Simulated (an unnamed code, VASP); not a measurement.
# Cross-check of Cs2HfF6 (P-3m1) between VASP and the unnamed code

Wanted: the spread between two codes on one cell, functional and k mesh. The cell is taken from a series of runs on this material, whose earlier steps may have relaxed, scaled, displaced or heated it; both programs get it as it stands.

Calculated with the unnamed code; plane waves, with VASP 6.6.1 beside it; r2SCANh with an exact-exchange share of 0.1.

## (1) The starting structure

Symmetry: P-3m1, No. 164, trigonal system. The conventional cell has a = 6.382 Å, b = 6.382 Å, c = 4.984 Å, α = 90.00°, β = 90.00°, γ = 120.00°. Nearest to Cs lie 12 F at 3.11 to 3.30 Å. Nearest to Hf lie 6 F at 2.01 Å. Nearest to F lie 1 Hf at 2.01 Å and 4 Cs at 3.11 to 3.30 Å. F has 1 Hf at 2.01 Å and 4 Cs at 3.11 to 3.30 Å nearest. Farther neighbours and most contacts between anions are not listed.

## (2) the unnamed code: single point, r2SCANh with an exact-exchange share of 0.1

The unnamed code runs on its default PAW (the set named soft_2) files.

A single point takes one fixed geometry, so differences don't come from the geometry; what else differs is listed under the comparison.

Contents of input.yaml:

```yaml
crystal:
  lattice:
    - [-9.572949328868, 5.526944871961, 4.98440616]
    - [9.572949328868, -5.526944871961, 4.98440616]
    - [3.190983108868, 5.526944870654, -4.98440616]
  atoms:
    - { symbol: Cs, position: [0.181761, 0.015094, 0.5] }
    - { symbol: Cs, position: [0.181761, 0.515094, 5.551115123126e-17] }
    - { symbol: Cs, position: [0.681761, 0.015094, 0.0] }
    - { symbol: Cs, position: [0.681761, 0.515094, 0.5] }
    - { symbol: Cs, position: [0.318239, 0.484906, 0.5] }
    - { symbol: Cs, position: [0.318239, 0.984906, -1.110223024625e-16] }
    - { symbol: Cs, position: [0.818239, 0.484906, 0.0] }
    - { symbol: Cs, position: [0.818239, 0.984906, 0.5] }
    - { symbol: Hf, position: [0.0, 0.0, 0.0] }
    - { symbol: Hf, position: [-8.320680384859e-18, 0.5, 0.5] }
    - { symbol: Hf, position: [0.5, -4.454785541093e-17, 0.5] }
    - { symbol: Hf, position: [0.5, 0.5, 0.0] }
    - { symbol: F, position: [0.46463, 0.313275, -5.551115123126e-17] }
    - { symbol: F, position: [0.46463, 0.813275, 0.5] }
    - { symbol: F, position: [0.96463, 0.313275, 0.5] }
    - { symbol: F, position: [0.96463, 0.813275, -1.387778780781e-17] }
    - { symbol: F, position: [0.2375975, 0.313275, 0.772967] }
    - { symbol: F, position: [0.2375975, 0.813275, 0.272967] }
    - { symbol: F, position: [0.7375975, 0.313275, 0.272967] }
    - { symbol: F, position: [0.7375975, 0.813275, 0.772967] }
    - { symbol: F, position: [0.4646305, 0.040308, 0.727033] }
    - { symbol: F, position: [0.4646305, 0.540308, 0.227033] }
    - { symbol: F, position: [0.9646305, 0.040308, 0.227033] }
    - { symbol: F, position: [0.9646305, 0.540308, 0.727033] }
    - { symbol: F, position: [0.03537, 0.186725, -4.163336342344e-17] }
    - { symbol: F, position: [0.03537, 0.686725, 0.5] }
    - { symbol: F, position: [0.53537, 0.186725, 0.5] }
    - { symbol: F, position: [0.53537, 0.686725, 2.775557561563e-17] }
    - { symbol: F, position: [0.2624025, 0.186725, 0.227033] }
    - { symbol: F, position: [0.2624025, 0.686725, 0.727033] }
    - { symbol: F, position: [0.7624025, 0.186725, 0.727033] }
    - { symbol: F, position: [0.7624025, 0.686725, 0.227033] }
    - { symbol: F, position: [0.0353695, 0.459692, 0.272967] }
    - { symbol: F, position: [0.0353695, 0.959692, 0.772967] }
    - { symbol: F, position: [0.5353695, 0.459692, 0.772967] }
    - { symbol: F, position: [0.5353695, 0.959692, 0.272967] }
basis:
  ecutwfc: 500.0
  ecutrho_ratio: 4
  xc_grid: 2
  fft_grid_basis: typed
  precision: f64
kpoints:
  mp_grid: { grid: [1, 1, 1] }
hamiltonian:
  xc: r2scanh
  pseudopotentials: { kind: paw }
scf:
  max_iter: 100
  occupations: { method: fermi_dirac, width: 0.01 }
output:
  forces: true
checkpoint:
  write: "../host.hyb.run"
  compress: false
  write_wavefunctions: true
  write_every: 100000
```

The run is started by

```sh
$ dft run input.yaml --threads 4 --pin off --max-ram 9420MiB --backend cpu --events-out ev --progress --plain --runs-dir out
```

Numbers of over 12 decimals in the logs are rounded to 6 here.

Output:

```text
Engine: dft, aarch64-unknown-linux-gnu
Pseudopotentials: kind: paw
Pseudopotential: Cs, paw, valence charge 9, recommended cutoff 500 eV (meta_gga), Cs.paw
Pseudopotential: Hf, paw, valence charge 26, recommended cutoff 500 eV (meta_gga), Hf.paw
Pseudopotential: F, paw, valence charge 7, recommended cutoff 500 eV (meta_gga), F.paw
Functional definition: r2SCANh
  parameter a = 0.1
  parameter k0 = 0.174
  parameter k1 = 0.065
  parameter a1 = 4.9479
  exchange = (1 - a)*r2scan_x(k0 = k0, k1 = k1, a1 = a1) + a*exact_x
  correlation = r2scan_c
Crystal: 36 atoms, lattice volume = 703.255 Å³
Basis set: ecut = 500 eV, 17837 PW (Γ), exchange–correlation on 180×180×120 points (8 copies of the dense FFT grid, shifted against one another)
Bands: 208, of which v1, the nominal top of the filled ones, is band 172 counted from 1 (171 counted from 0)
Symmetry: 16 space group operations
Space group: P-3m1 (ITA 164), of the structure as read, at distance tolerance 8.9e-5 Å
k-points: 1
Non-local potential: Cs, projectors of the file, l = 0: 3, l = 1: 2, l = 2: 2, l = 3: 2
Non-local potential: Hf, projectors of the file, l = 0: 3, l = 1: 2, l = 2: 2, l = 3: 3
Non-local potential: F, projectors of the file, l = 0: 2, l = 1: 2, l = 2: 1
PAW form: soft (Blöchl's): semilocal exchange-correlation on the pseudo side does not see the compensation charge
PAW frozen core: Cs, regenerated for the run's functional, and the local potential with it (the file was generated under x = pbe(κ = 0.804, μ = 0.219515), c = pbe(β = 0.066725))
PAW frozen core: Hf, regenerated for the run's functional, and the local potential with it (the file was generated under x = pbe(κ = 0.804, μ = 0.219515), c = pbe(β = 0.066725))
PAW frozen core: F, regenerated for the run's functional, and the local potential with it (the file was generated under x = pbe(κ = 0.804, μ = 0.219515), c = pbe(β = 0.066725))
PAW one-centre angular grid: Cs, 302 points (default); XC on 160 Gauss nodes
PAW one-centre angular grid: Hf, 974 points (default); XC on 160 Gauss nodes
PAW one-centre angular grid: F, 302 points (default); XC on 160 Gauss nodes
Initial density: superposition of atomic densities (neutral atoms: chi_scale 0, normalization atom), corrected by the library's trained network
Initial wavefunctions: pseudopotential atomic-orbital guess
Functional: x = r2scan, c = r2scan; τ floored in thin density (d = 2e-4 eV/Å³), warm-up for x = 0.9 r2scan + 0.1 exact, c = r2scan; τ floored in thin density (d = 2e-4 eV/Å³)
SCF iter   1: F=—  HF=-127917.592446 eV  |F-HF|=—  |Δ(HF+E_count)|=         —  Δρ=7.96e-3  dr2=4.32e-1  dr2_τ=1.09e0  ethr=1.77e-3  ⟨swp⟩=20.0  Hψ=1090  notcnv=2
preconditioner: auto → none  [insulator: Δε(μ)=8.525 eV  Ē_g=16.736 eV  σ=0.010 eV  W_gap=1.00  n_scr=174 (ndim 8)  ℏωp=24.7 eV  f_vac=0.121  D(μ)=0.00/eV (n_scr^D=0)]
SCF iter   2: F=—  HF=-127917.998867 eV  |F-HF|=—  |Δ(HF+E_count)|=   4.06e-1  Δρ=4.61e-3  dr2=4.72e-2  dr2_τ=1.83e-2  ethr=1.26e-4  ⟨swp⟩=14.0  Hψ=731  notcnv=0
SCF iter   3: F=—  HF=-127917.991495 eV  |F-HF|=—  |Δ(HF+E_count)|=   7.37e-3  Δρ=1.44e-3  dr2=7.60e-3  dr2_τ=1.44e-3  ethr=1.37e-5  ⟨swp⟩=15.0  Hψ=580  notcnv=0
SCF iter   4: F=-127917.989525 eV  HF=-127917.992005 eV  |F-HF|=2.48e-3  |Δ(HF+E_count)|=   5.09e-4  Δρ=7.15e-4  dr2=1.66e-3  dr2_τ=3.54e-4  ethr=2.21e-6  ⟨swp⟩=6.0  Hψ=623  notcnv=0
SCF 1 stopped early in 4 iterations: F = -127917.989525 eV  dr2 = 1.66e-3
  greatest PAW one-centre occupation: 0.999 electrons in one spin orbital (limit 2), on the Hf atom at site 11 (counted from 0), in its partial waves of l = 3
Initial density: handed on by an earlier stage of this run
Initial wavefunctions: those handed on with the density
Functional: x = 0.9 r2scan + 0.1 exact, c = r2scan; τ floored in thin density (d = 2e-4 eV/Å³)
Frozen-core exchange: fock
SCF iter   1: F=—  HF=-127907.699699 eV  |F-HF|=—  |Δ(HF+E_count)|=         —  Δρ=2.62e-3  dr2=5.99e-2  dr2_τ=7.95e-3  ethr=4.83e-6  ⟨swp⟩=6.0  Hψ=853  notcnv=0
preconditioner: auto → none  [insulator: Δε(μ)=9.368 eV  Ē_g=17.879 eV  σ=0.010 eV  W_gap=1.00  n_scr=174 (ndim 8)  ℏωp=24.7 eV  f_vac=0.127  D(μ)=0.00/eV (n_scr^D=0)]
SCF iter   2: F=—  HF=-127907.656131 eV  |F-HF|=—  |Δ(HF+E_count)|=   4.36e-2  Δρ=7.61e-4  dr2=2.96e-3  dr2_τ=3.53e-4  ethr=4.83e-6  ⟨swp⟩=5.0  Hψ=677  notcnv=0
iter 3 solved again at ethr=3.36e-8 eV; its pass at ethr=7.43e-7 eV (dr2=1.15e-4 eV) is discarded
SCF iter   3: F=—  HF=-127907.662242 eV  |F-HF|=—  |Δ(HF+E_count)|=   6.11e-3  Δρ=2.08e-4  dr2=1.34e-4  dr2_τ=4.21e-5  ethr=3.36e-8  ⟨swp⟩=4.0  Hψ=1017  notcnv=0
SCF iter   4: F=—  HF=-127907.662110 eV  |F-HF|=—  |Δ(HF+E_count)|=   1.32e-4  Δρ=5.40e-5  dr2=2.70e-5  dr2_τ=3.20e-6  ethr=3.35e-8  ⟨swp⟩=4.0  Hψ=479  notcnv=0
SCF iter   5: F=—  HF=-127907.662116 eV  |F-HF|=—  |Δ(HF+E_count)|=   6.05e-6  Δρ=2.72e-5  dr2=4.10e-6  dr2_τ=7.56e-7  ethr=2.47e-9  ⟨swp⟩=5.0  Hψ=581  notcnv=0
SCF iter   6: F=-127907.662115 eV  HF=-127907.662115 eV  |F-HF|=1.06e-7  |Δ(HF+E_count)|=   6.37e-7  Δρ=5.81e-6  dr2=7.75e-7  dr2_τ=4.09e-8  ethr=9.83e-10  ⟨swp⟩=5.0  Hψ=543  notcnv=0
SCF 2 stopped early in 6 iterations: F = -127907.662115 eV  dr2 = 7.75e-7
  Residual-converged pass: ⟨swp⟩=3.0  Hψ=511  notcnv=0  max |occ|·‖R‖ = 6.3e-6 eV (tolerance 6.7e-6 eV)  dr2=7.76e-7  dr2_τ=4.34e-8  dr2_onsite=6.61e-8  max |Δocc| = 0.0e0
  greatest PAW one-centre occupation: 0.999 electrons in one spin orbital (limit 2), on the Hf atom at site 11 (counted from 0), in its partial waves of l = 0
hybrid outer 1: dexx = +6.779e-3 eV, tail = 6.33e-5 eV
Frozen-core exchange: fock
SCF iter   1: F=—  HF=-127907.662081 eV  |F-HF|=—  |Δ(HF+E_count)|=         —  Δρ=1.59e-5  dr2=6.26e-7  dr2_τ=1.70e-7  ethr=9.20e-8  ⟨swp⟩=6.0  Hψ=437  notcnv=0
preconditioner: auto → none  [insulator: Δε(μ)=9.317 eV  Ē_g=17.815 eV  σ=0.010 eV  W_gap=1.00  n_scr=174 (ndim 8)  ℏωp=24.7 eV  f_vac=0.130  D(μ)=0.00/eV (n_scr^D=0)]
SCF iter   2: F=—  HF=-127907.662082 eV  |F-HF|=—  |Δ(HF+E_count)|=   4.58e-7  Δρ=6.30e-6  dr2=1.57e-7  dr2_τ=2.80e-8  ethr=1.68e-10  ⟨swp⟩=5.0  Hψ=724  notcnv=0
SCF iter   3: F=—  HF=-127907.662082 eV  |F-HF|=—  |Δ(HF+E_count)|=   2.21e-9  Δρ=2.15e-6  dr2=8.67e-9  dr2_τ=4.68e-9  ethr=3.17e-11  ⟨swp⟩=8.0  Hψ=526  notcnv=0
SCF iter   4: F=-127907.662082 eV  HF=-127907.662082 eV  |F-HF|=7.28e-11  |Δ(HF+E_count)|=   5.30e-9  Δρ=4.67e-7  dr2=3.70e-9  dr2_τ=1.90e-10  ethr=5.06e-12 (applied; sched 1.53e-12)  ⟨swp⟩=2.0  Hψ=383  notcnv=0
SCF 3 converged in 4 iterations: F = -127907.662082 eV  dr2 = 3.70e-9
  Residual-converged pass: ⟨swp⟩=3.0  Hψ=469  notcnv=0  max |occ|·‖R‖ = 1.9e-6 eV (tolerance 1.9e-6 eV)  dr2=3.73e-9  dr2_τ=1.98e-10  dr2_onsite=4.69e-11  max |Δocc| = 0.0e0
hybrid outer 2: dexx = +9.921e-8 eV, tail = 1.03e-8 eV, Δε = 7.71e-4 eV (about 2.67e-5 eV left of the loop's levels), ΔF = 5.67e-4 eV/Å (tail 9.62e-5)
hybrid SCF converged: 2 outer / 10 inner (+4 warm-up), last move |dexx| = 9.92e-8 eV, tail = 1.03e-8 eV
Stability not checked: this state was not tested for a lower state beside it, because the functional holds exact exchange (a hybrid, or Hartree-Fock), whose exchange loop this test does not read (fock_operator; see scf.lower_state_search)
Free energy (F): -127907.662082 eV
Frozen-core exchange: fock
Harris-Foulkes:  -127907.662082 eV  (|F-HF|=7.28e-11)
Internal energy: -127907.662082 eV  (E = F + TS)
E sigma→0 (E₀):  -127907.662082 eV
Fermi energy:    5.795624 eV
--- Per-component energies (eV) ---
  E_band       = -2873.725560
  E_kinetic    = 7818.617141
  E_local      = -55351.408646  (includes V_loc(G=0)·N_el)
  E_nonlocal   = -3038.418912
  E_hartree    = 24445.428657
  E_xc         = -3947.170141
  E_vxc        = -4588.243036  (∫ρ·V_xc dr)
  E_exx        = -549.765652  (= α·E_x^exact, valence–valence)
  E_paw        = -73240.454967  (= ΣΔE_a)
  E_vpaw       = 4218.120232  (= ΣTr[D̂ρ^β])
  E_aug_tail   = 0.025377  (compensation charges beyond the density's cutoff)
  E_vtau       = 276.257329  (kinetic-family band-sum trace: ∫τ·v_τ [+ j·A + Jᵃ·Aᵃ] dr)
  E_ewald      = -24046.655245
  E_core_change = 2.140313  (= ΣΔE_core)
  E_smearing   = -0.000000  (= −TS)
  E_closure    = -0.000005  (closes the sum)
  Σ components = -127907.662082   (vs F -127907.662082, Δ=0.00e0)
--- Forces (eV/Å), atoms counted from 1 ---
  atom   1  Cs     0.00319291    -0.00184343    -0.00821910
  atom   2  Cs     0.00319291    -0.00184343    -0.00821910
  atom   3  Cs     0.00319291    -0.00184343    -0.00821910
  atom   4  Cs     0.00319291    -0.00184343    -0.00821910
  atom   5  Cs    -0.00319291     0.00184343     0.00821910
  atom   6  Cs    -0.00319291     0.00184343     0.00821910
  atom   7  Cs    -0.00319291     0.00184343     0.00821910
  atom   8  Cs    -0.00319291     0.00184343     0.00821910
  atom   9  Hf     0.00000000     0.00000000     0.00000000
  atom  10  Hf     0.00000000     0.00000000    -0.00000000
  atom  11  Hf    -0.00000000     0.00000000    -0.00000000
  atom  12  Hf     0.00000000    -0.00000000    -0.00000000
  atom  13  F      0.06230987    -0.03597462     0.04095623
  atom  14  F      0.06230987    -0.03597462     0.04095623
  atom  15  F      0.06230987    -0.03597462     0.04095623
  atom  16  F      0.06230987    -0.03597462     0.04095623
  atom  17  F     -0.01507503     0.07731846     0.06076283
  atom  18  F     -0.01507503     0.07731846     0.06076283
  atom  19  F     -0.01507503     0.07731846     0.06076283
  atom  20  F     -0.01507503     0.07731846     0.06076283
  atom  21  F     -0.07449726    -0.02560388     0.06076283
  atom  22  F     -0.07449726    -0.02560388     0.06076283
  atom  23  F     -0.07449726    -0.02560388     0.06076283
  atom  24  F     -0.07449726    -0.02560388     0.06076283
[...]
atom  29  F      0.01507503    -0.07731846    -0.06076283
  atom  30  F      0.01507503    -0.07731846    -0.06076283
  atom  31  F      0.01507503    -0.07731846    -0.06076283
  atom  32  F      0.01507503    -0.07731846    -0.06076283
  atom  33  F      0.07449726     0.02560388    -0.06076283
  atom  34  F      0.07449726     0.02560388    -0.06076283
  atom  35  F      0.07449726     0.02560388    -0.06076283
  atom  36  F      0.07449726     0.02560388    -0.06076283
  max |Σ_I F_I| component: 1.11e-16 eV/Å
--- Band table (eV) ---
  k-point 0: bands = [... 168 lower, 1.0900, 1.1087, 1.1095, 1.1364, 10.4534, 10.7304, 10.7310, 10.8088, ... 13 higher]
  guard bands above this table: 19 of the run's 208 bands. The solve was not asked for them (output.publish_guard_bands: true or output.eigenvalues: true publishes all)
```

The job ended after 92 s (4 threads of Arm Neoverse V2, shared host; peak memory 2.7 GiB).

The column dr2 measures how far the density is from self-consistency, as an energy; F and HF (Harris–Foulkes) agree once it is small.

(Continued in part 2 of 2.)

[Lines on the potential files, build, host, timing and source positions are cut from VASP's logs without a mark.]

[Logs are printed without paths, hosts, clocks, repeated set-up lines and the standing remarks that a program may print on its own settings, such as how far it seeks lower states.]

[Hosts, paths, dates, database ids (printed as entryN), source tags and the programs' standing remarks are cut or masked in the printed files.]

[VASP runs that did not converge can be left out without a line of their own.]
